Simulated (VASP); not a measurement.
# Which magnetic order does MnSb take?, part 2 of 5

Is MnSb a ferromagnet or an antiferromagnet at this level? The start is a cell from a database of measured crystal structures.

VASP 6.6.1, plane waves and PAW; the level of theory is named at each step.

Still holding for the runs below: The magnetic state follows from one typed start and may not be the lowest. The k-mesh is coarse for a metal. A U on the itinerant d states of such a compound is hard to justify; it moves the bands at the Fermi level and favours large moments.

So far, largest spin moment in the PAW sphere (μB): step 2 (relax in the ferromagnetic state) 3.59. The relaxed cell has a = 4.035, c = 5.634 Å (conventional setting).

The database entry behind the starting cell differs from later determinations by our own check (a about 0.5 % long), so it need not match the best structure at ambient conditions.

### Step 3. Magnetic order, start order fm, signs ++

This step: LDA, DFT+U (Mn d 2 eV), spin-polarised, from parallel moments; plane waves and PAW (Sb, Mn) (VASP 6.6.1).

Each run starts from other signs of the moments at the same geometry and cutoff; gentle mixing helps it keep them. Any wave vector in a name is a fraction of the reciprocal vectors of the first cell as typed.

The input, INCAR:

```
SYSTEM = MnSb
PREC = Accurate
ENCUT = 350
EDIFF = 1E-06
NELM = 150
ISMEAR = 0
SIGMA = 0.05
LREAL = .FALSE.
ALGO = Normal
GGA = CA
NBANDS = 21
ISPIN = 2
MAGMOM = 0 0 4 4
LDAU = .TRUE.
LDAUTYPE = 2
LDAUL = -1 2
LDAUU = 0 2
LDAUJ = 0 0
LDAUPRINT = 1
LASPH = .TRUE.
LMAXMIX = 4
LORBIT = 11
LWAVE = .FALSE.
LCHARG = .TRUE.
AMIX = 0.2
BMIX = 1E-04
AMIX_MAG = 0.8
BMIX_MAG = 1E-04
```

The input, POSCAR:

```
MnSb
1.0
    4.0345557885      0.0000000000      0.0000000000
   -2.0172778942      3.4940278058      0.0000000000
    0.0000000000      0.0000000000      5.6339464125
Sb Mn
2 2
Direct
    0.6666666667      0.3333333333      0.7500000000
    0.3333333333      0.6666666667      0.2500000000
    0.0000000000      0.0000000000      0.5000000000
    0.0000000000      0.0000000000      0.0000000000
```

The input, KPOINTS:

```
Automatic mesh
0
Gamma
5 5 3
0 0 0
```

The projector-augmented-wave data sets are Sb and Mn (LDA family, release 64).

On the command line:

```console
> mpirun -np 1 vasp_std
```

The log of the run:

```text
[... set-up lines as in an earlier step ...]
 entering main loop
       N       E                     dE             d eps       ncg     rms          rms(c)
DAV:   1     0.137168201179E+03    0.13717E+03   -0.68445E+03   840   0.815E+02
DAV:   2    -0.186707362893E+02   -0.15584E+03   -0.14516E+03   840   0.241E+02
DAV:   3    -0.276844347837E+02   -0.90137E+01   -0.85885E+01  1295   0.712E+01
DAV:   4    -0.279288672566E+02   -0.24443E+00   -0.24268E+00  1251   0.115E+01
DAV:   5    -0.279358885121E+02   -0.70213E-02   -0.70206E-02  1164   0.174E+00    0.138E+01
DAV:   6    -0.263432416705E+02    0.15926E+01   -0.73122E+00  1303   0.505E+01    0.901E+00
DAV:   7    -0.263386657955E+02    0.45759E-02   -0.45189E-01  1323   0.976E+00    0.647E+00
DAV:   8    -0.263141747654E+02    0.24491E-01   -0.82868E-02  1309   0.330E+00    0.456E+00
DAV:   9    -0.262868358053E+02    0.27339E-01   -0.70875E-02  1281   0.365E+00    0.207E+00
DAV:  10    -0.262922966675E+02   -0.54609E-02   -0.16684E-02  1291   0.214E+00    0.725E-01
DAV:  11    -0.262921316838E+02    0.16498E-03   -0.14479E-03  1203   0.455E-01    0.135E-01
DAV:  12    -0.262920721585E+02    0.59525E-04   -0.32674E-04  1271   0.254E-01    0.670E-02
DAV:  13    -0.262920697552E+02    0.24033E-05   -0.99368E-05  1272   0.895E-02    0.318E-02
DAV:  14    -0.262920776184E+02   -0.78632E-05   -0.10542E-05  1261   0.413E-02    0.143E-02
DAV:  15    -0.262920796414E+02   -0.20229E-05   -0.20467E-06   628   0.115E-02    0.616E-03
DAV:  16    -0.262920797613E+02   -0.11990E-06   -0.78785E-07   548   0.131E-02
   1 F= -.26292080E+02 E0= -.26290500E+02  d E =-.315929E-02  mag=     7.0931
```

Run time: 26 s. Hardware: 1 MPI rank of Intel Xeon Platinum 8488C (Sapphire Rapids), shared host; peak memory 0.16 GiB.

Parts of OUTCAR (step 3):

```text
  LATTYP: Found a hexagonal cell.
 ALAT       =     4.0345557885
 C/A-ratio  =     1.3964229788

 Found     10 irreducible k-points:

   k-points           NKPTS =     10   k-points in BZ     NKDIM =     10   number of bands    NBANDS=     21

   ENCUT  =  350.0 eV  25.72 Ry    5.07 a.u.   6.15  6.15  8.59*2*pi/ulx,y,z

   NELECT =      24.0000    total number of electrons

atom =   3  type =  2  l = 2

 onsite density matrix

spin component  1

  0.8679  0.0000 -0.0000 -0.0305  0.0000
  0.0000  0.8511  0.0000  0.0000 -0.0305
 -0.0000  0.0000  0.8741  0.0000 -0.0000
 -0.0305  0.0000  0.0000  0.8511 -0.0000
  0.0000 -0.0305 -0.0000 -0.0000  0.8679

spin component  2

  0.1235 -0.0000 -0.0000  0.0716  0.0000
 -0.0000  0.1558 -0.0000  0.0000  0.0716
 -0.0000 -0.0000  0.2084 -0.0000 -0.0000
  0.0716  0.0000 -0.0000  0.1558  0.0000
  0.0000  0.0716 -0.0000  0.0000  0.1235

 occupancies and eigenvectors

  o =  0.0663  v =  0.0000  0.0000  0.0000  0.0000  0.0000  0.4024  0.5352  0.0000 -0.3217 -0.6694      0.0000  0.0000  0.0000  0.0000  0.0000  0.0000  0.0000  0.0000  0.0000  0.0000
  o =  0.0663  v =  0.0000  0.0000  0.0000  0.0000  0.0000 -0.6694  0.3217 -0.0000  0.5352 -0.4024      0.0000  0.0000  0.0000  0.0000  0.0000  0.0000  0.0000  0.0000  0.0000  0.0000
  o =  0.2084  v =  0.0000  0.0000  0.0000  0.0000  0.0000 -0.0000 -0.0000 -1.0000 -0.0000 -0.0000      0.0000  0.0000  0.0000  0.0000  0.0000  0.0000  0.0000  0.0000  0.0000  0.0000
  o =  0.2130  v =  0.0000  0.0000  0.0000  0.0000  0.0000  0.3217 -0.6694 -0.0000  0.4024 -0.5352      0.0000  0.0000  0.0000  0.0000  0.0000  0.0000  0.0000  0.0000  0.0000  0.0000
  o =  0.2130  v =  0.0000  0.0000  0.0000  0.0000  0.0000  0.5352  0.4024 -0.0000  0.6694  0.3217      0.0000  0.0000  0.0000  0.0000  0.0000  0.0000  0.0000  0.0000  0.0000  0.0000
  o =  0.8278  v =  0.3123 -0.6817  0.0000  0.4098 -0.5195  0.0000  0.0000  0.0000  0.0000  0.0000      0.0000  0.0000  0.0000  0.0000  0.0000  0.0000  0.0000  0.0000  0.0000  0.0000
  o =  0.8278  v = -0.5195 -0.4098 -0.0000 -0.6817 -0.3123  0.0000  0.0000  0.0000  0.0000  0.0000      0.0000  0.0000  0.0000  0.0000  0.0000  0.0000  0.0000  0.0000  0.0000  0.0000
  o =  0.8741  v = -0.0000  0.0000 -1.0000  0.0000 -0.0000  0.0000  0.0000  0.0000  0.0000  0.0000      0.0000  0.0000  0.0000  0.0000  0.0000  0.0000  0.0000  0.0000  0.0000  0.0000
  o =  0.8912  v =  0.4098  0.5195 -0.0000 -0.3123 -0.6817  0.0000  0.0000  0.0000  0.0000  0.0000      0.0000  0.0000  0.0000  0.0000  0.0000  0.0000  0.0000  0.0000  0.0000  0.0000
  o =  0.8912  v =  0.6817 -0.3123 -0.0000 -0.5195  0.4098  0.0000  0.0000  0.0000  0.0000  0.0000      0.0000  0.0000  0.0000  0.0000  0.0000  0.0000  0.0000  0.0000  0.0000  0.0000

atom =   4  type =  2  l = 2

 onsite density matrix

spin component  1

  0.8679 -0.0000 -0.0000  0.0305  0.0000
 -0.0000  0.8511 -0.0000  0.0000  0.0305
 -0.0000 -0.0000  0.8741 -0.0000 -0.0000
  0.0305  0.0000 -0.0000  0.8511  0.0000
  0.0000  0.0305 -0.0000  0.0000  0.8679

spin component  2

  0.1235  0.0000 -0.0000 -0.0716  0.0000
  0.0000  0.1558  0.0000  0.0000 -0.0716
 -0.0000  0.0000  0.2084  0.0000 -0.0000
 -0.0716  0.0000  0.0000  0.1558 -0.0000
  0.0000 -0.0716 -0.0000 -0.0000  0.1235

 occupancies and eigenvectors

  o =  0.0663  v =  0.0000  0.0000  0.0000  0.0000  0.0000  0.4025 -0.5351  0.0000  0.3218 -0.6693      0.0000  0.0000  0.0000  0.0000  0.0000  0.0000  0.0000  0.0000  0.0000  0.0000
  o =  0.0663  v =  0.0000  0.0000  0.0000  0.0000  0.0000 -0.6693 -0.3218 -0.0000 -0.5351 -0.4025      0.0000  0.0000  0.0000  0.0000  0.0000  0.0000  0.0000  0.0000  0.0000  0.0000
  o =  0.2084  v =  0.0000  0.0000  0.0000  0.0000  0.0000 -0.0000  0.0000 -1.0000  0.0000 -0.0000      0.0000  0.0000  0.0000  0.0000  0.0000  0.0000  0.0000  0.0000  0.0000  0.0000
  o =  0.2130  v =  0.0000  0.0000  0.0000  0.0000  0.0000  0.3218  0.6694 -0.0000 -0.4025 -0.5352      0.0000  0.0000  0.0000  0.0000  0.0000  0.0000  0.0000  0.0000  0.0000  0.0000
  o =  0.2130  v =  0.0000  0.0000  0.0000  0.0000  0.0000  0.5352 -0.4025 -0.0000 -0.6694  0.3218      0.0000  0.0000  0.0000  0.0000  0.0000  0.0000  0.0000  0.0000  0.0000  0.0000
  o =  0.8278  v =  0.3123  0.6817  0.0000 -0.4098 -0.5195  0.0000  0.0000  0.0000  0.0000  0.0000      0.0000  0.0000  0.0000  0.0000  0.0000  0.0000  0.0000  0.0000  0.0000  0.0000
  o =  0.8278  v = -0.5195  0.4098 -0.0000  0.6817 -0.3123  0.0000  0.0000  0.0000  0.0000  0.0000      0.0000  0.0000  0.0000  0.0000  0.0000  0.0000  0.0000  0.0000  0.0000  0.0000
  o =  0.8741  v = -0.0000 -0.0000 -1.0000 -0.0000 -0.0000  0.0000  0.0000  0.0000  0.0000  0.0000      0.0000  0.0000  0.0000  0.0000  0.0000  0.0000  0.0000  0.0000  0.0000  0.0000
  o =  0.8912  v =  0.4098 -0.5195 -0.0000  0.3123 -0.6817  0.0000  0.0000  0.0000  0.0000  0.0000      0.0000  0.0000  0.0000  0.0000  0.0000  0.0000  0.0000  0.0000  0.0000  0.0000
  o =  0.8912  v =  0.6817  0.3123 -0.0000  0.5195  0.4098  0.0000  0.0000  0.0000  0.0000  0.0000      0.0000  0.0000  0.0000  0.0000  0.0000  0.0000  0.0000  0.0000  0.0000  0.0000

 E-fermi :   7.6280

 spin component 1
 k-point     1 :       0.0000    0.0000    0.0000
  band No.  band energies     occupation
    ...
      9       4.2577      1.00000
     10       4.2577      1.00000
     11       5.0347      1.00000
     12       5.0347      1.00000
     13       6.5209      1.00000
     14       8.1835      0.00000
     15       8.1835      0.00000
     16       9.9038      0.00000
     17       9.9038      0.00000
     18      10.4682      0.00000
    ...

 k-point     2 :       0.2000   -0.0000    0.0000
  band No.  band energies     occupation
    ...
     11       4.9701      1.00000
     12       5.0327      1.00000
     13       5.9057      1.00000
     14       6.3920      1.00000
     15       6.9999      1.00000
     16       8.3772      0.00000
     17      10.0349      0.00000
     18      10.4899      0.00000
     19      11.8232      0.00000
     20      13.2506      0.00000
    ...

 k-point     3 :       0.4000   -0.0000    0.0000
  band No.  band energies     occupation
    ...
     12       4.8980      1.00000
     13       5.0300      1.00000
     14       5.5520      1.00000
     15       5.6585      1.00000
     16       6.7584      1.00000
     17       8.4182      0.00000
     18      10.7894      0.00000
     19      11.1511      0.00000
     20      12.3869      0.00000
     21      12.7222      0.00000

 k-point     4 :       0.2000    0.2000    0.0000
  band No.  band energies     occupation
    ...
     11       4.6559      1.00000
     12       4.9226      1.00000
     13       5.0200      1.00000
     14       5.4726      1.00000
     15       6.1375      1.00000
     16       8.6044      0.00000
     17       8.6107      0.00000
     18       8.8680      0.00000
     19      11.0312      0.00000
     20      13.1191      0.00000
    ...

  Total        0.0598117      0.0598117     -0.0486832      0.0000000      0.0000000      0.0000000
  in kB        1.2065970      1.2065970     -0.9820981      0.0000000      0.0000000      0.0000000
  external PRESSURE =       0.4770320 kB  Pullay stress =       0.0000000 kB

  energy-cutoff  :      350.00
  volume of cell :       79.42
      direct lattice vectors                 reciprocal lattice vectors
     4.034555788  0.000000000  0.000000000     0.247858761  0.143101323  0.000000000
    -2.017277894  3.494027806  0.000000000     0.000000000  0.286202645  0.000000000
     0.000000000  0.000000000  5.633946413     0.000000000  0.000000000  0.177495476

 POSITION                                       TOTAL-FORCE (eV/Angst)
 -----------------------------------------------------------------------------------
      2.01728      1.16468      4.22546         0.000000      0.000000      0.000000
     -0.00000      2.32935      1.40849        -0.000000     -0.000000      0.000000
      0.00000      0.00000      2.81697         0.000000      0.000000      0.000000
      0.00000      0.00000      0.00000         0.000000      0.000000      0.000000
 -----------------------------------------------------------------------------------
    total drift:                                0.000000     -0.000000      0.000000

  FREE ENERGIE OF THE ION-ELECTRON SYSTEM (eV)
  ---------------------------------------------------
  free  energy   TOTEN  =       -26.2920797613 eV

  energy  without entropy=      -26.2889204733  energy(sigma->0) =      -26.29050012

 total charge
# of ion       s       p       d       tot
------------------------------------------
    1        1.153   1.329   0.050   2.531
    2        1.153   1.329   0.050   2.531
    3        0.302   0.306   5.056   5.663
    4        0.302   0.306   5.056   5.663
--------------------------------------------------
tot          2.910   3.269  10.211  16.389

 magnetization (x)
# of ion       s       p       d       tot
------------------------------------------
    1        0.015  -0.147   0.007  -0.125
    2        0.015  -0.147   0.007  -0.125
    3        0.030   0.024   3.538   3.592
    4        0.030   0.024   3.538   3.592
--------------------------------------------------
tot          0.089  -0.245   7.089   6.933

[... 3 parts as in an earlier step ...]

[... 11 further parts left out ...]
```

This step gave:

- electronic cycles: 16
- free energy (TOTEN): -26.29 eV
- energy at zero smearing: -26.29 eV
- Fermi energy: 7.628 eV

Spin density in the ac plane at fractional y = 0.000, with atoms of Mn within 0.2 Å of it.

Values in e/Å³, 19 rows by 14 columns, each cell a mean:
```
3.5 2.4 0.8 0.2 0.1 0.0 0.0 0.0 0.0 0.0 0.1 0.3 1.4 2.8
1.6 1.1 0.4 0.1 0.0 0.0 0.0 0.0 0.0 0.0 0.1 0.2 0.6 1.3
0.3 0.2 0.1 0.0 0.0 0.0 0.0 0.0 0.0 0.0 0.0 0.0 0.1 0.2
0.1 0.0 0.0 0.0 0.0 0.0 0.0 0.0 0.0 0.0 0.0 0.0 0.0 0.0
0.0 0.0 0.0 0.0 0.0 0.0 0.0 0.0 0.0 0.0 0.0 0.0 0.0 0.0
0.1 0.1 0.0 0.0 0.0 0.0 0.0 0.0 0.0 0.0 0.0 0.0 0.0 0.1
0.4 0.3 0.1 0.1 0.0 0.0 0.0 0.0 0.0 0.0 0.0 0.1 0.2 0.3
1.8 1.2 0.4 0.1 0.0 0.0 0.0 0.0 0.0 0.0 0.1 0.2 0.7 1.4
3.9 2.7 0.9 0.2 0.1 0.0 0.0 0.0 0.0 0.0 0.1 0.3 1.5 3.1
4.3 3.0 1.0 0.3 0.1 0.0 0.0 0.0 0.0 0.0 0.1 0.4 1.7 3.4
2.5 1.8 0.6 0.2 0.0 0.0 0.0 0.0 0.0 0.0 0.1 0.2 1.0 2.0
0.7 0.5 0.2 0.1 0.0 0.0 0.0 0.0 0.0 0.0 0.0 0.1 0.3 0.6
0.1 0.1 0.0 0.0 0.0 0.0 0.0 0.0 0.0 0.0 0.0 0.0 0.1 0.1
0.0 0.0 0.0 0.0 0.0 0.0 0.0 0.0 0.0 0.0 0.0 0.0 0.0 0.0
0.0 0.0 0.0 0.0 0.0 0.0 0.0 0.0 0.0 0.0 0.0 0.0 0.0 0.0
0.2 0.1 0.1 0.0 0.0 0.0 0.0 0.0 0.0 0.0 0.0 0.0 0.1 0.1
0.9 0.6 0.2 0.1 0.0 0.0 0.0 0.0 0.0 0.0 0.0 0.1 0.3 0.7
2.9 2.1 0.7 0.2 0.0 0.0 0.0 0.0 0.0 0.0 0.1 0.3 1.1 2.4
4.4 3.1 1.0 0.3 0.1 0.0 0.0 0.0 0.0 0.0 0.1 0.4 1.7 3.6
```
Columns run along a (4.0 Å), rows up along c (5.6 Å). Atoms in or near the plane, at fractional coordinates: Mn at (0.00, 0.50), Mn at (0.00, 0.00).

Valence density in the ac plane at fractional y = 0.000, with atoms of Mn within 0.2 Å of it. It is the smooth field of the valence electrons, not physical close to the nuclei.

Ten steps, logarithmic in the rise over the least value, from '0' (0.1 e/Å³) to '9' (5.9 e/Å³), each cell a mean:
```
98631000002479
77421111111357
43221111111234
22111222211122
11111222221111
22111122211122
54321111111234
87421100111357
98631000002479
99631000002479
88531000012368
65321111111245
33211112111123
21111222221112
22111222221112
33211111111223
65321111111246
98531000002378
99631000002479
```
Columns run along a (4.0 Å), rows up along c (5.6 Å). Atoms in or near the plane, at fractional coordinates: Mn at (0.00, 0.50), Mn at (0.00, 0.00).

The largest moment at the end is 3.59 μB, and the moments of the cell sum to 7.09 μB.

(Continued in part 3 of 5.)

[Lines on the potential files, build, host, timing and source positions are cut from VASP's logs without a mark.]

[Logs are printed without paths, hosts, clocks, repeated set-up lines and the standing remarks that a program may print on its own settings, such as how far it seeks lower states.]

[Hosts, paths, dates, database ids (printed as entryN), source tags and the programs' standing remarks are cut or masked in the printed files.]

[In band tables of VASP the shares of atoms and orbitals are scaled to a sum of 1 inside the atoms' spheres.]

[Runs that stopped without an error message from VASP are left out.]
